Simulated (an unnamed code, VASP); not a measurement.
## RbIO3 in VASP and in the unnamed code

```
CELL_PARAMETERS angstrom
3.28336 1.89565 2.58278
-3.28336 1.89565 2.58278
0.00000 -3.79130 2.58278
ATOMIC_POSITIONS crystal
Rb 0.51564 0.51564 0.51564
I 0.00105 0.00105 0.00105
O 0.03653 0.60194 0.03653
O 0.03653 0.03653 0.60194
O 0.60194 0.03653 0.03653
```

Change from the starting cell: strain +0.030 along x and y, -0.015 along z, atoms carried along.

Alike in both runs: task single point; functional LDA; k mesh 6 × 6 × 6; occupations gaussian, width 0.05 eV; no spin polarisation.

|  | VASP | unnamed code |
| --- | --- | --- |
| version | VASP 6.6.1 | unnamed code |
| potentials or method | VASP PAW LDA potentials, release 64 (Rb_sv, I, O) | scalar-relativistic, plane waves, PAW |
| plane-wave cutoff (eV) | 520 | 420 |
| valence electrons in the cell | 34 | 44 |

|  | VASP | unnamed code | unnamed code less VASP |
| --- | --- | --- | --- |
| gap on the k mesh at the Fermi level (eV) | 2.71 | 2.74 | +0.029 |
| least direct gap on the mesh (eV) | 2.71 | 2.74 | +0.029 |
| pressure (GPa) | -6.5 | -6.2 | +0.30 |
| largest component of the traceless stress (GPa) | 2.48 | 2.35 | -0.133 |
| rms of the force components (eV/Å) | 0.419 | 0.389 | -0.0300 |

Atom by atom the forces differ by 0.031 eV/Å (rms over components). The two sets of potentials don't hold the same shells in valence.

Caveats: spin-orbit coupling is left out, which moves the levels of the heavy elements. A k mesh can miss the band edges.
